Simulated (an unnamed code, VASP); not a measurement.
# FeO (Wuestite) in two plane-wave programs, part 2 of 2

Wanted: the spread between two codes on one cell, functional and k mesh.  The cell comes out of the VASP series on this material, whose earlier steps may have relaxed, scaled or displaced it; both programs get it as it stands.

VASP 6.6.1 and the unnamed code.

So far: The structure; VASP: relaxation of cell and atoms, LDA.

### 3. The unnamed code: relaxation of cell and atoms, LDA

Level of this step: the unnamed code beside VASP: Kohn-Sham DFT, plane waves, LDA (unnamed code).

The unnamed code runs on its default PAW (the set named soft_2) files.

The same cell, functional (in two slightly different forms), mesh and smearing now go to the unnamed code, which takes its cutoff from its data sets.

The input, input.yaml:

```yaml
crystal:
  lattice:
    - [0.0, 1.9362891086, 1.9362891086]
    - [1.9362891086, 0.0, 1.9362891086]
    - [4.4181902457, 4.4181902457, -0.5456120286]
  atoms:
    - { symbol: Fe, position: [0.0, 0.0, 0.0], spin: 3.0 }
    - { symbol: Fe, position: [0.0, 0.0, 0.5], spin: -3.0 }
    - { symbol: O, position: [0.5, 0.5, 0.25] }
    - { symbol: O, position: [0.5, 0.5, 0.75] }
hamiltonian:
  xc: lda
  pseudopotentials: { kind: paw }
magnetization:
  spin_polarized: true
kpoints:
  mp_grid: { grid: [8, 8, 8] }
scf:
  occupations: { method: gaussian, width: 0.03 }
relax:
  f_tol: 0.01
  max_steps: 60
  cell: { stress_tol: 0.05 }
output:
  forces: true
  stress: true
```

Launch:

```
$ dft run input.yaml --threads 4 --pin off --max-ram 9216MiB --backend cpu --events-out ev --progress --plain --runs-dir out
```

Numbers of over 12 decimals in the logs are rounded to 6 here.

The program printed:

```text
Engine: dft, aarch64-unknown-linux-gnu
Pseudopotentials: kind: paw
Pseudopotential: Fe, paw, valence charge 16, recommended cutoff 420 eV (normal), Fe.paw
Pseudopotential: O, paw, valence charge 6, recommended cutoff 420 eV (normal), O.paw
Functional definition: SPW92
  exchange = slater_x
  correlation = pw_c
Crystal: 4 atoms, lattice volume = 35.175 Å³
Basis set: ecut = 420 eV, 709 PW (Γ)
Bands: 30, of which v1, the nominal top of the filled ones, is band 22 counted from 1 (21 counted from 0)
Symmetry: 12 space group operations
Space group: R-3m (ITA 166), of the structure as read, at distance tolerance 3.3e-5 Å
Magnetic group: BNS 166.102 (UNI 1332), of the structure as read, at distance tolerance 3.3e-5 Å
k-points: 65 of 512
Non-local potential: Fe, projectors of the file, l = 0: 3, l = 1: 2, l = 2: 3, l = 3: 1
Non-local potential: O, projectors of the file, l = 0: 2, l = 1: 2, l = 2: 1
PAW form: soft (Blöchl's): semilocal exchange-correlation on the pseudo side does not see the compensation charge
PAW frozen core: Fe, regenerated for the run's functional, and the local potential with it (the file was generated under x = pbe(κ = 0.804, μ = 0.219515), c = pbe(β = 0.066725))
PAW frozen core: O, regenerated for the run's functional, and the local potential with it (the file was generated under x = pbe(κ = 0.804, μ = 0.219515), c = pbe(β = 0.066725))
PAW one-centre angular grid: Fe, 590 points (default); XC on 64 Gauss nodes
PAW one-centre angular grid: O, 110 points (default); XC on 64 Gauss nodes
Initial density: superposition of atomic densities (chi_scale 0.1, normalization cell, long waves kept (reshape's long-wave potential 0.00 eV rms))
Starting moments: Σ|m| = 6 μB on 2 of 4 sites
Starting magnetic order: antiferromagnet; a translation exchanges its spin sublattices: spin-degenerate at every k-point
Initial wavefunctions: pseudopotential atomic-orbital guess
Functional: x = slater, c = lda
the translation (0, 0, 0.5) carries every atom to within crystal.symmetry.tolerance of an atom of its element with the starting moment reversed, but both spin channels are solved: the dense FFT box has an odd point count along it
SCF iter   1: F=—  HF=-9946.864340 eV  |F-HF|=—  |Δ(HF+E_count)|=         —  Δρ=9.20e-2 (↑9.20e-2 ↓9.20e-2)  dr2=6.94e0  dr2_m=8.62e-1  M=0.000 μB ∫|m|=6.156 μB  β_m=0.30  ethr=3.10e-3  ⟨swp⟩=4.9  Hψ=13808  notcnv=0
Mixer restart at iter 1: flushing history
preconditioner: auto → Kerker (q_TF=auto, 2.832 Å⁻¹)  [metal: Δε(μ)=0.014 eV  Ē_g=10.752 eV  σ=0.030 eV  W_gap=0.24  n_scr=16 (ndim 8)  ℏωp=33.1 eV  f_vac=0.000  D(μ)=4.59/eV (n_scr^D=68)]
spin=Collinear: Kerker preconditioning applied to the charge; magnetization (m = ρ↑ − ρ↓) channel mixes plain (no charge-response kernel on spin).
SCF iter   2: F=—  HF=-9947.809406 eV  |F-HF|=—  |Δ(HF+E_count)|=   9.45e-1  Δρ=5.06e-2 (↑5.06e-2 ↓5.06e-2)  dr2=1.31e0  dr2_m=5.07e-1  M=0.000 μB ∫|m|=6.318 μB  β_m=0.43  ethr=3.10e-3  ⟨swp⟩=3.9  Hψ=8608  notcnv=0  defer=390
SCF iter   3: F=—  HF=-9948.616211 eV  |F-HF|=—  |Δ(HF+E_count)|=   8.07e-1  Δρ=2.45e-2 (↑2.45e-2 ↓2.45e-2)  dr2=2.04e-1  dr2_m=1.41e-1  M=-0.000 μB ∫|m|=6.463 μB  β_m=0.64  ethr=2.97e-3  ⟨swp⟩=2.2  Hψ=5658  notcnv=0  defer=362
SCF iter   4: F=—  HF=-9948.743967 eV  |F-HF|=—  |Δ(HF+E_count)|=         —  Δρ=7.10e-3 (↑7.09e-3 ↓7.10e-3)  dr2=3.38e-2  dr2_m=2.22e-3  M=0.000 μB ∫|m|=6.647 μB  β_m=0.64  ethr=4.63e-4  ⟨swp⟩=3.1  Hψ=6810  notcnv=0  defer=346
Mixer restart at iter 4: flushing history
SCF iter   5: F=—  HF=-9948.761526 eV  |F-HF|=—  |Δ(HF+E_count)|=   1.76e-2  Δρ=2.02e-3 (↑2.02e-3 ↓1.98e-3)  dr2=1.35e-3  dr2_m=7.32e-4  M=-0.000 μB ∫|m|=6.644 μB  β_m=0.68  ethr=7.69e-5  ⟨swp⟩=3.4  Hψ=7340  notcnv=0  defer=350
SCF iter   6: F=—  HF=-9948.761424 eV  |F-HF|=—  |Δ(HF+E_count)|=   1.02e-4  Δρ=2.02e-3 (↑1.97e-3 ↓2.02e-3)  dr2=3.05e-3  dr2_m=2.91e-4  M=0.000 μB ∫|m|=6.658 μB  β_m=0.76  ethr=3.06e-6  ⟨swp⟩=2.0  Hψ=7188  notcnv=0  defer=350
SCF iter   7: F=—  HF=-9948.761434 eV  |F-HF|=—  |Δ(HF+E_count)|=   9.91e-6  Δρ=5.50e-4 (↑5.22e-4 ↓5.50e-4)  dr2=1.85e-4  dr2_m=2.15e-6  M=-0.001 μB ∫|m|=6.657 μB  β_m=0.88  ethr=3.06e-6  ⟨swp⟩=2.0  Hψ=7330  notcnv=0  defer=350
SCF iter   8: F=—  HF=-9948.761506 eV  |F-HF|=—  |Δ(HF+E_count)|=   7.17e-5  Δρ=1.95e-4 (↑1.95e-4 ↓1.93e-4)  dr2=4.01e-5  dr2_m=9.32e-7  M=0.001 μB ∫|m|=6.656 μB  β_m=0.86  ethr=4.20e-7  ⟨swp⟩=2.5  Hψ=6535  notcnv=0  defer=350
SCF iter   9: F=—  HF=-9948.761504 eV  |F-HF|=—  |Δ(HF+E_count)|=   1.63e-6  Δρ=1.19e-4 (↑1.19e-4 ↓9.89e-5)  dr2=1.24e-5  dr2_m=1.49e-7  M=-0.000 μB ∫|m|=6.657 μB  β_m=0.77  ethr=9.11e-8  ⟨swp⟩=2.0  Hψ=6277  notcnv=0  defer=350
SCF iter  10: F=—  HF=-9948.761502 eV  |F-HF|=—  |Δ(HF+E_count)|=   1.98e-6  Δρ=3.43e-5 (↑3.43e-5 ↓2.95e-5)  dr2=1.08e-6  dr2_m=2.37e-8  M=0.000 μB ∫|m|=6.657 μB  β_m=0.88  ethr=2.82e-8  ⟨swp⟩=2.2  Hψ=4976  notcnv=0  defer=350
SCF iter  11: F=—  HF=-9948.761502 eV  |F-HF|=—  |Δ(HF+E_count)|=   8.50e-8  Δρ=1.89e-5 (↑1.35e-5 ↓1.89e-5)  dr2=2.45e-7  dr2_m=2.52e-8  M=0.000 μB ∫|m|=6.657 μB  β_m=0.94  ethr=2.45e-9  ⟨swp⟩=2.4  Hψ=5722  notcnv=0  defer=350
SCF iter  12: F=—  HF=-9948.761502 eV  |F-HF|=—  |Δ(HF+E_count)|=   1.43e-8  Δρ=1.33e-5 (↑1.07e-5 ↓1.33e-5)  dr2=1.56e-7  dr2_m=1.68e-8  M=-0.000 μB ∫|m|=6.657 μB  β_m=0.97  ethr=5.57e-10  ⟨swp⟩=1.8  Hψ=4960  notcnv=0  defer=350
SCF iter  13: F=—  HF=-9948.761502 eV  |F-HF|=—  |Δ(HF+E_count)|=   8.88e-9  Δρ=6.08e-6 (↑5.76e-6 ↓6.08e-6)  dr2=6.29e-8  dr2_m=1.08e-9  M=-0.000 μB ∫|m|=6.657 μB  β_m=0.90  ethr=3.54e-10  ⟨swp⟩=2.0  Hψ=4299  notcnv=0  defer=350
SCF iter  14: F=-9948.761502 eV  HF=-9948.761502 eV  |F-HF|=2.60e-8  |Δ(HF+E_count)|=   5.11e-9  Δρ=5.80e-6 (↑4.81e-6 ↓5.80e-6)  dr2=2.87e-8  dr2_m=4.14e-9  M=0.000 μB ∫|m|=6.657 μB  ethr=1.43e-10  ⟨swp⟩=2.3  Hψ=11293  notcnv=0
SCF 1 converged in 14 iterations: F = -9948.761502 eV  dr2 = 2.87e-8
  greatest PAW one-centre occupation: 1.006 electrons in one spin orbital (limit 2), on the Fe atom at site 0 (counted from 0), in its partial waves of l = 1
relax step   1: F+E_penalty+E_count = -9948.76150194 eV  Δ(F+E_penalty+E_count) = +0.000e0 eV  max|allowed force component| = 9.047e-5 eV/Å  Δτ_max = 0.0000 Å  P = +0.213 GPa  Ω = 35.175 Å³  (14 SCF iters, dr2 threshold 1.00e-7 eV, accepted)
[...]
relax step   2: F+E_penalty+E_count = -9948.76147343 eV  Δ(F+E_penalty+E_count) = +2.851e-5 eV  max|allowed force component| = 3.531e-4 eV/Å  Δτ_max = 0.0000 Å  P = +0.082 GPa  Ω = 35.188 Å³  energy of the carried Pulay correction = -6.657e-5 eV  (7 SCF iters, dr2 threshold 4.00e-7 eV, accepted)
[...]
relax step   3: F+E_penalty+E_count = -9948.76143954 eV  Δ(F+E_penalty+E_count) = +3.388e-5 eV  max|allowed force component| = 1.901e-4 eV/Å  Δτ_max = 0.0000 Å  P = -0.002 GPa  Ω = 35.195 Å³  energy of the carried Pulay correction = -1.076e-4 eV  (7 SCF iters, dr2 threshold 6.82e-8 eV, accepted)
[...]
relax step   4: F+E_penalty+E_count = -9948.76158555 eV  Δ(F+E_penalty+E_count) = -1.460e-4 eV  max|allowed force component| = 2.017e-4 eV/Å  Δτ_max = 0.0000 Å  P = +0.003 GPa  Ω = 35.195 Å³  stress off target by 1.39e-2 GPa  SCF on the basis re-selected at this cell (its energy is not comparable with the rows above)  (8 SCF iters)
basis re-selected at this cell: Δ(F+E_penalty+E_count) = -1.460e-4 eV, ΔP = +0.005 GPa vs the last step (what re-selecting the basis moved, of the pressure what is left beyond the Pulay correction that the steps carried, after the strain that the cell walked since its last selection, with what the two solves' SCF thresholds leave and, on support functions, any second-order correction that the steps lacked; it is no m [...]
SCF converged after 8 iterations
Magnetization: -0.0001 μB (21.9999 up, 22.0001 down)
Absolute magnetization: 6.6578 μB (∫|ρ↑−ρ↓|, with the PAW one-centre terms)
Spin contamination: 3.4172 ħ² per cell (⟨S²⟩ above its minimum at these occupations)
Per-site moments (μB) at R_I (Å): [(3.075987, 0.858961), (-3.076015, 0.858940), (-2.3267765380159746e-5, 0.858940), (-2.326776538000427e-5, 0.858940)]
Free energy (F): -9948.761586 eV
Harris-Foulkes:  -9948.761586 eV  (|F-HF|=0.00e0)
Internal energy: -9948.760050 eV  (E = F + TS)
E sigma→0 (E₀):  -9948.760818 eV
Entropy (-TS):   -0.001535 eV (-0.384 meV/atom)
Fermi energy:    16.271948 eV
--- Per-component energies (eV) ---
  E_band       = -442.117878
  E_kinetic    = 1040.242269
  E_local      = -4853.712543  (includes V_loc(G=0)·N_el)
  E_nonlocal   = 565.036851
  E_hartree    = 1985.352565
  E_xc         = -375.176271
  E_vxc        = -484.337497  (∫ρ·V_xc dr)
  E_paw        = -2912.622369  (= ΣΔE_a)
  E_vpaw       = -680.058402  (= ΣTr[D̂ρ^β])
  E_aug_tail   = 0.006286  (compensation charges beyond the density's cutoff)
  E_ewald      = -5398.883752
  E_core_change = 0.996914  (= ΣΔE_core)
  E_smearing   = -0.001535  (= −TS)
  E_closure    = -0.000000  (closes the sum)
  Σ components = -9948.761586   (vs F -9948.761586, Δ=0.00e0)
--- Forces (eV/Å), atoms counted from 1 ---
  atom   1  Fe     0.00000000    -0.00000000     0.00000000
  atom   2  Fe     0.00000000     0.00000000    -0.00000000
  atom   3  O     -0.00020167    -0.00020167     0.00020167
  atom   4  O      0.00020167     0.00020167    -0.00020167
  max |Σ_I F_I| component: 2.71e-20 eV/Å
--- Stress (GPa, compression-positive) ---
        0.003480       0.005212      -0.005212
        0.005212       0.003480      -0.005212
       -0.005212      -0.005212       0.003480
  P = ⅓ Tr σ = 0.0035 GPa (0.035 kbar)
--- Relaxed structure (3 steps of the walk, 3 accepted, 1 SCFs on fresh bases) ---
  F+E_penalty+E_count = -9948.76158555 eV   max|allowed force component| = 2.017e-4 eV/Å   (the final SCF, on the basis selected at the relaxed cell)
  cell:  # Å, volume = 35.1952 Å³
    - [1.0316407884208845e-11, 1.935769, 1.935769]
    - [1.935769, 1.0316408101049279e-11, 1.935769]
    - [4.421313, 4.421313, -0.549776]
  atoms:
    - { symbol: Fe, position: [0, 0, 0] }
    - { symbol: Fe, position: [-2.7755575615628914e-17, -2.7755575615628914e-17, 0.500000] }
    - { symbol: O, position: [0.499995, 0.499995, 0.250007] }
    - { symbol: O, position: [0.500005, 0.500005, 0.749993] }
```

Wall time 9.2 s (4 threads of Arm Neoverse V1, shared host); peak memory 0.47 GiB; 34 s of CPU time.

### 4. Differences

Known differences besides the PAW data sets themselves: the two LDA forms differ slightly; both relaxations stop at a tolerance, which leaves soft axes loose, and VASP keeps its plane-wave basis; the data sets hold 44 valence electrons in the unnamed code (default PAW (the set named soft_2) files) and 28 in VASP; the cutoff is 420 eV in the unnamed code and 520 eV in VASP; the unnamed code makes its cores anew for this functional, VASP keeps those of its LDA data sets; the unnamed code adds a Pulay correction to the stress that steers its cell, VASP none; site moments are counted in spheres of each program's own size. Total energies have different zeros and are not compared.

Both answers:

```
                                         quantity  unnamed  VASP  difference
                                      volume (Å³)   35.20  35.23     -0.09 %
edge a after relaxation, in the typed setting (Å)   2.738  2.739     -0.04 %
edge c after relaxation, in the typed setting (Å)   6.277  6.278     -0.01 %
                               moment on Fe1 (μB)    3.08   3.17       -0.09
                               moment on Fe2 (μB)   -3.08  -3.17       +0.09
```

The walks stopped with 0.00 GPa left in the unnamed code and -0.07 GPa in VASP; each walk ends within a tolerance, so the volume difference is uncertain by about these residues over the bulk modulus, most in soft cells.

### 5. Results

```yaml
difference_in_volume_relaxation_of_cell_and_atoms_lda: -0.088 %
```

The difference in volume is -0.088 % (relaxation of cell and atoms, LDA), within the 1.2 % picked in this series as the mark of a large difference, as far as the stopping tolerances let one tell. How closely two codes agree says nothing of how well the functional describes the real material.

[Lines on the potential files, build, host, timing and source positions are cut from VASP's logs without a mark.]

[Logs are printed without paths, hosts, clocks, repeated set-up lines and the standing remarks that a program may print on its own settings, such as how far it seeks lower states.]

[Hosts, paths, dates, database ids (printed as entryN), source tags and the programs' standing remarks are cut or masked in the printed files.]
